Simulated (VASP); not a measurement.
# TiRh (P4/mmm) in VASP: relaxation of cell and atoms with PBEsol

Aim: the relaxation of cell and atoms of TiRh with PBEsol.

All numbers are computed with VASP 6.6.1; they aren't measurements. Logs are shortened: lines on timing, memory, paths and dates and some standing lists are left out, and cuts for length are marked.

**1. The cell of the first run**

Symmetry: P4/mmm, No. 123, tetragonal system. The conventional cell has a = 2.988 Å, b = 2.988 Å, c = 3.350 Å, α = 90.00°, β = 90.00°, γ = 90.00°. Ti (site symmetry 4/mmm) has 8 Rh at 2.70 Å and 6 Ti at 2.99 to 3.35 Å within 3.6 Å. Rh (site symmetry 4/mmm) has 8 Ti at 2.70 Å and 6 Rh at 2.99 to 3.35 Å within 3.6 Å.

**2. Relaxation of cell and atoms, PBEsol**

Input file INCAR:

```
  ALGO = Normal
  EDIFF = 1E-7
  EDIFFG = -0.02
  ENCUT = 600
  GGA = PS
  IBRION = 2
  ISIF = 3
  ISMEAR = -1
  LASPH = T
  LCHARG = F
  LREAL = F
  LWAVE = F
  NELM = 80
  NSW = 80
  PREC = Accurate
  SIGMA = 0.1
```

Input file KPOINTS:

```
k-points
0
Gamma
  16 16 14
```

Input file POSCAR:

```
TiRh
1.0
    2.9880000000      0.0000000000      0.0000000000
    0.0000000000      2.9880000000      0.0000000000
    0.0000000000      0.0000000000      3.3500000000
Ti Rh
1 1
Direct
    0.5000000000      0.5000000000      0.5000000000
    0.0000000000      0.0000000000      0.0000000000
```

Potentials or basis: VASP PAW PBE potentials, release 64 (Ti_sv, Rh_pv).

The run is started by

```
> cat potpaw_PBE.64/Ti_sv/POTCAR potpaw_PBE.64/Rh_pv/POTCAR > POTCAR
> mpirun -np 1 vasp_std > vasp.out
```

OUTCAR:

```text
EDIFF = 1E-7
   EDIFFG = -0.02
   ENCUT = 600
   GGA = PS
   IBRION = 2
   ISIF = 3
   ISMEAR = -1
   LASPH = T
   LREAL = F
   NELM = 80
   NSW = 80
   PREC = Accurate

 ion  position               nearest neighbor table
   1  0.500  0.500  0.500-   2 2.70   2 2.70   2 2.70   2 2.70   2 2.70   2 2.70   2 2.70   2 2.70

   2  0.000  0.000  0.000-   1 2.70   1 2.70   1 2.70   1 2.70   1 2.70   1 2.70   1 2.70   1 2.70

  LATTYP: Found a simple tetragonal cell.
 ALAT       =     2.9880000000
 C/A-ratio  =     1.1211512718

  Lattice vectors:

 A1 = (   2.9880000000,   0.0000000000,   0.0000000000)
 A2 = (   0.0000000000,   2.9880000000,   0.0000000000)
 A3 = (   0.0000000000,   0.0000000000,   3.3500000000)

Analysis of symmetry for initial positions (statically):
=====================================================================
 Subroutine PRICEL returns:
 Original cell was already a primitive cell.

 Routine SETGRP: Setting up the symmetry group for a
 simple tetragonal supercell.

 Subroutine GETGRP returns: Found 16 space group operations
 (whereof 16 operations were pure point group operations)
 out of a pool of 16 trial point group operations.

The static configuration has the point symmetry D_4h.

Analysis of symmetry for dynamics (positions and initial velocities):
=====================================================================
 Subroutine PRICEL returns:
 Original cell was already a primitive cell.

 Routine SETGRP: Setting up the symmetry group for a
 simple tetragonal supercell.

 Subroutine GETGRP returns: Found 16 space group operations
 (whereof 16 operations were pure point group operations)
 out of a pool of 16 trial point group operations.

The dynamic configuration has the point symmetry D_4h.

 Subroutine INISYM returns: Found 16 space group operations
 (whereof 16 operations are pure point group operations),
 and found     1 'primitive' translations

----------------------------------------------------------------------------------------

                                     Primitive cell

  volume of cell :      29.9093

  direct lattice vectors                    reciprocal lattice vectors
     2.988000000  0.000000000  0.000000000     0.334672021  0.000000000  0.000000000
     0.000000000  2.988000000  0.000000000     0.000000000  0.334672021  0.000000000
     0.000000000  0.000000000  3.350000000     0.000000000  0.000000000  0.298507463

  length of vectors
     2.988000000  2.988000000  3.350000000     0.334672021  0.334672021  0.298507463

  position of ions in fractional coordinates (direct lattice)
     0.500000000  0.500000000  0.500000000
     0.000000000  0.000000000  0.000000000

  ion indices of the primitive-cell ions
   primitive index   ion index
                 1           1
                 2           2

----------------------------------------------------------------------------------------

 KPOINTS: k-points

Automatic generation of k-mesh.
 Grid dimensions read from file:
 generate k-points for:   16   16   14

 Generating k-lattice:

  Cartesian coordinates                     Fractional coordinates (reciprocal lattice)
     0.020917001  0.000000000  0.000000000     0.062500000  0.000000000  0.000000000
     0.000000000  0.020917001  0.000000000     0.000000000  0.062500000  0.000000000
     0.000000000  0.000000000  0.021321962     0.000000000  0.000000000  0.071428571

  Length of vectors
     0.020917001  0.020917001  0.021321962

  Shift w.r.t. Gamma in fractional coordinates (k-lattice)
     0.000000000  0.000000000  0.000000000

 Subroutine IBZKPT returns following result:
 ===========================================

 Found    360 irreducible k-points:

 Following reciprocal coordinates:
            Coordinates               Weight
  0.000000  0.000000  0.000000      1.000000
  0.062500  0.000000  0.000000      4.000000
  0.125000  0.000000  0.000000      4.000000
  0.187500  0.000000  0.000000      4.000000
  0.250000  0.000000  0.000000      4.000000
  0.312500  0.000000  0.000000      4.000000
[... 16 lines left out ...]
  0.437500  0.125000  0.000000      8.000000
  0.500000  0.125000  0.000000      4.000000
 [... further k-points ...]
   k-points           NKPTS =    360   k-points in BZ     NKDIM =    360   number of bands    NBANDS=     17
   number of dos      NEDOS =    301   number of ions     NIONS =      2
   total plane-waves  NPLWV =  16128
   dimension x,y,z NGX =    24 NGY =   24 NGZ =   28
   dimension x,y,z NGXF=    48 NGYF=   48 NGZF=   56
   ions per type =               1   1
   NGX,Y,Z   is equivalent  to a cutoff of  13.35, 13.35, 13.90 a.u.
   NGXF,Y,Z  is equivalent  to a cutoff of  26.71, 26.71, 27.79 a.u.
 SYSTEM =  unknown system
   PREC   = accura    normal or accurate (medium, high low for compatibility)
   ISTART =      0    job   : 0-new  1-cont  2-samecut
   ICHARG =      2    charge: 1-file 2-atom 10-const
   ISPIN  =      1    spin polarized calculation?
   LNONCOLLINEAR =      F non collinear calculations
   LSORBIT =      F    spin-orbit coupling
   LASPH  =      T    aspherical Exc in radial PAW
   ENCUT  =  600.0 eV  44.10 Ry    6.64 a.u.   5.97  5.97  6.69*2*pi/ulx,y,z
   NELM   =     80;   NELMIN=  2; NELMDL= -5     # of ELM steps
   EDIFF  = 0.1E-06   stopping-criterion for ELM
   LREAL  =      F    real-space projection
   EDIFFG = -.2E-01   stopping-criterion for IOM
   NSW    =     80    number of steps for IOM
   IBRION =      2    ionic relax: 0-MD 1-quasi-New 2-CG
   NFREE  =      1    steps in history (QN), initial steepest desc. (CG)
   ISIF   =      3    stress and relaxation
   ISYM   =      2    0-nonsym 1-usesym 2-fastsym
   POTIM  = 0.5000    time-step for ionic-motion
   TEBEG  =    0.0;   TEEND  =   0.0 temperature during run
   PSTRESS=    0.0 pullay stress
   NELECT =      27.0000    total number of electrons
   NUPDOWN=      -1.0000    fix difference up-down
   EMIN   =  10.00;   EMAX   =-10.00  energy-range for DOS
   EFERMI =   0.00;   METHOD = LEGACY
   ISMEAR =    -1;   SIGMA  =   0.10  broadening in eV -4-tet -1-fermi 0-gaus
   EFERMI_NEDOS =   21; number of points for ismear=-14 and -15
   IALGO  =     38    algorithm
   IMIX   =      4    mixing-type and parameters
     AMIX     =   0.40;   BMIX     =  1.00
     AMIX_MAG =   1.60;   BMIX_MAG =  1.00
  volume/ion in A,a.u.               =      14.95       100.92
  Fermi-wavevector in a.u.,A,eV,Ry     =   1.582198  2.989920 34.060139  2.503350
  Thomas-Fermi vector in A             =   2.682157
   LORBIT       =      0    0 simple, 1 ext, 2 COOP (PROOUT), +10 PAW based schemes
   GGA     = PS    functional components
   LHFCALC =     F    Hartree Fock is set to
   AEXX    =    0.0000 exact exchange contribution
   IVDW    =     0    specifies the selected vdW correction
   LEPSILON=     F    determine dielectric tensor
   LRPA    =     F    only Hartree local field effects (RPA)
 conjugate gradient relaxation of ions
 non-spin polarized calculation
  energy-cutoff  :      600.00
  volume of cell :       29.91
 maximum number of plane-waves:      1022
 NGX is ok and might be reduce to    24
   NGX = 11   NGY = 11   NGZ = 13

--------------------------------------- Ionic step        1  -------------------------------------------

 number of electron      26.9999994 magnetization

 Free energy of the ion-electron system (eV)
  ---------------------------------------------------
  ext. energy  EPLUGINS =         0.00000000
  ---------------------------------------------------
  free energy    TOTEN  =       -17.98011209 eV

  energy without entropy =      -17.89964452  energy(sigma->0) =      -17.93987830

------------------------ aborting loop because EDIFF is reached ----------------------------------------

  FORCE on cell =-STRESS in cart. coord.  units (eV):
  Direction    XX          YY          ZZ          XY          YZ          ZX
  --------------------------------------------------------------------------------------
  -------------------------------------------------------------------------------------
  Total       -1.3523382     -1.3523382     -1.0270452      0.0000000      0.0000000      0.0000000
  in kB      -72.4419110    -72.4419110    -55.0166525      0.0000000      0.0000000      0.0000000
  external PRESSURE =     -66.6334915 kB  Pullay stress =       0.0000000 kB
[... 201 lines left out ...]
  energy  without entropy=      -17.9297435991  energy(sigma->0) =      -17.96766728

--------------------------------------- Ionic step        7  -------------------------------------------

 number of electron      27.0000007 magnetization

 Free energy of the ion-electron system (eV)
  ---------------------------------------------------
  ext. energy  EPLUGINS =         0.00000000
  ---------------------------------------------------
  free energy    TOTEN  =       -18.00562096 eV

  energy without entropy =      -17.92992998  energy(sigma->0) =      -17.96777547

 E-fermi :  11.0276     XC(G=0): -13.2346

 val. band max:       11.0274902471   @ k =   0.4375   0.0625   0.1429
 cond. band min:      11.0279268568   @ k =   0.3750   0.0625   0.2143
 fundamental gap:      0.0004366097
 Fermi energy:        11.0276493114

 k-point     1 :       0.0000    0.0000    0.0000
  band No.  band energies     occupation
      1     -46.0773      2.00000
      2     -35.7082      2.00000
      3     -35.6446      2.00000
      4     -35.6446      2.00000
      5     -22.3718      2.00000
      6     -22.2357      2.00000
[... 9 lines left out ...]
     16      13.7619      0.00000
     17      13.8914      0.00000
[... 443 lines left out ...]
      1     -46.0353      2.00000
      2     -35.8038      2.00000
      3     -35.6849      2.00000
      4     -35.6534      2.00000
      5     -22.5914      2.00000
      6     -22.3520      2.00000
[... 9 lines left out ...]
     16      11.6931      0.00257
     17      12.7991      0.00000

 [... further k-points ...]

------------------------ aborting loop because EDIFF is reached ----------------------------------------

  FORCE on cell =-STRESS in cart. coord.  units (eV):
  Direction    XX          YY          ZZ          XY          YZ          ZX
  --------------------------------------------------------------------------------------
  -------------------------------------------------------------------------------------
  Total        0.0220635      0.0220635      0.0206624      0.0000000      0.0000000      0.0000000
  in kB        1.2249789      1.2249789      1.1471842      0.0000000      0.0000000      0.0000000
  external PRESSURE =       1.1990473 kB  Pullay stress =       0.0000000 kB
[... 17 lines left out ...]
  FREE ENERGIE OF THE ION-ELECTRON SYSTEM (eV)
  ---------------------------------------------------
  free  energy   TOTEN  =       -18.0056209637 eV

  energy  without entropy=      -17.9299299817  energy(sigma->0) =      -17.96777547

 reached required accuracy - stopping structural energy minimisation
```

Run time: 18 min. Hardware: 1 thread of Intel Xeon 8259CL, shared host; peak memory 0.37 GiB.

What came out:

* Free energy: -18.0056 eV
* Relaxed volume: 14.43 Å³/atom
* Relaxed cell: a = 2.925 Å, b = 2.925 Å, c = 3.372 Å, α = 90.00°, β = 90.00°, γ = 90.00°
* Space group after relaxing (to 0.1 Å): P4/mmm (No. 123)
* Energy gained by relaxing: 12.8 meV/atom
* Ionic steps: 7
* Pressure after relaxing: 0.1 GPa
* Band gap on the k mesh: zero (an odd number of electrons rules out a gap without spin polarisation)

The path:
| step | energy change (eV) | largest force (eV/Å) | pressure (GPa) | volume (Å³) |
| --- | --- | --- | --- | --- |
| 1 | 0.0000 | 0.0000 | -6.66 | 29.91 |
| 2 | 0.0395 | 0.0000 | 13.39 | 27.30 |
| 3 | -0.0226 | 0.0000 | 0.00 | 28.89 |
| 4 | -0.0226 | 0.0000 | 0.14 | 28.87 |
| 5 | -0.0240 | 0.0000 | 0.11 | 28.87 |
| 6 | -0.0255 | 0.0000 | 0.11 | 28.86 |
| 7 | -0.0255 | 0.0000 | 0.12 | 28.86 |

Final structure:
```xyz
2
Lattice="2.9252 0.0000 0.0000 0.0000 2.9252 0.0000 0.0000 0.0000 3.3724" Properties=species:S:1:pos:R:3 pbc="T T T"
Ti    1.4626    1.4626    1.6862
Rh    2.9252    0.0000    0.0000
```

Levels at points of the mesh, in eV from the Fermi level:
| k point | band 9 | band 10 | band 11 | band 12 | band 13 | band 14 | band 15 | band 16 | band 17 |
| --- | --- | --- | --- | --- | --- | --- | --- | --- | --- |
| (0.00, 0.00, 0.00) | -5.40 | -5.23 | -2.47 | -2.47 | -1.61 | 0.26 | 1.38 | 2.73 | 2.86 |
| (0.50, 0.00, 0.00) | -3.85 | -3.21 | -3.19 | -2.40 | -1.65 | -0.92 | -0.28 | 0.74 | 1.49 |
| (0.50, 0.50, 0.00) | -5.08 | -4.36 | -4.36 | -0.25 | 0.91 | 1.69 | 1.69 | 2.29 | 3.10 |
| (0.00, 0.00, 0.50) | -4.33 | -3.96 | -2.19 | -2.19 | -1.31 | -1.23 | -0.62 | 0.96 | 0.96 |
| (0.50, 0.00, 0.50) | -5.19 | -3.25 | -3.09 | -1.49 | 0.30 | 0.60 | 0.66 | 0.72 | 2.69 |
| (0.50, 0.50, 0.50) | -3.89 | -3.89 | -2.15 | -1.52 | -1.52 | -1.04 | -0.22 | 2.34 | 3.12 |

Caveat: the PAW data sets were made with another functional, which shifts forces and pressure a little.
